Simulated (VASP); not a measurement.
Write the native input for VASP 6.6.1 that does the following.

```yaml
Task: single point
Functional: BLYP
Potentials_or_basis: VASP PAW PBE potentials, release 64 (Sc_sv, Si)
Cutoff: 520 eV
k_mesh: 5 × 5 × 5
Occupations: methfessel-paxton, width 0.1 eV
Spin: no spin polarisation
Dipole_correction: no
Further_INCAR_settings: ALGO = Normal; EDIFF = 1e-07; NBANDS = 16
```

The structure of ScSi2 lies in POSCAR:

```
ScSi2
1.0
    3.6600000000      0.0000000000      0.0000000000
   -1.8300000000      3.1696529779      0.0000000000
    0.0000000000      0.0000000000      3.8700000000
Sc Si
1 2
Direct
    0.0000215362     -0.0218607527      0.0073842377
    0.6690977573      0.3507589026      0.4901144703
    0.3337482263      0.6789090210      0.5016126615
```

These files were run (other wordings do the same):

INCAR

```
SYSTEM = ScSi2
PREC = Accurate
ENCUT = 520
EDIFF = 1E-7
ISMEAR = 1
SIGMA = 0.1
LREAL = .FALSE.
LASPH = .TRUE.
NELM = 100
ALGO = Normal
ISIF = 2
LWAVE = .FALSE.
LCHARG = .FALSE.
GGA = B5
ALDAX = 1.0
AGGAX = 1.0
AGGAC = 1.0
ALDAC = 0.0
NBANDS = 16
```

KPOINTS

```
regular mesh
0
G
  5 5 5
  0 0 0
```

Potentials or basis: VASP PAW PBE potentials, release 64 (Sc_sv, Si).

The run is started by

```console
$ cat potpaw_PBE.64/Sc_sv/POTCAR potpaw_PBE.64/Si/POTCAR > POTCAR
$ mpirun -np 1 vasp_std > vasp.out
```

It gave:

* Pressure: 30.3 GPa
* Largest force: 0.743 eV/Å
* Band gap on the k mesh: none (metal or under the smearing width)

Caveat: the k mesh is coarse (spacing up to 0.40 Å⁻¹), so the values aren't converged; the pressure on the cell as given is tens of GPa; the PAW data sets were made with another functional, which shifts forces and pressure a little.

Run time: 29 s on 1 thread of Intel(R) Xeon(R) 6975P-C (Granite Rapids) (shared host), peak memory 0.18 GiB.
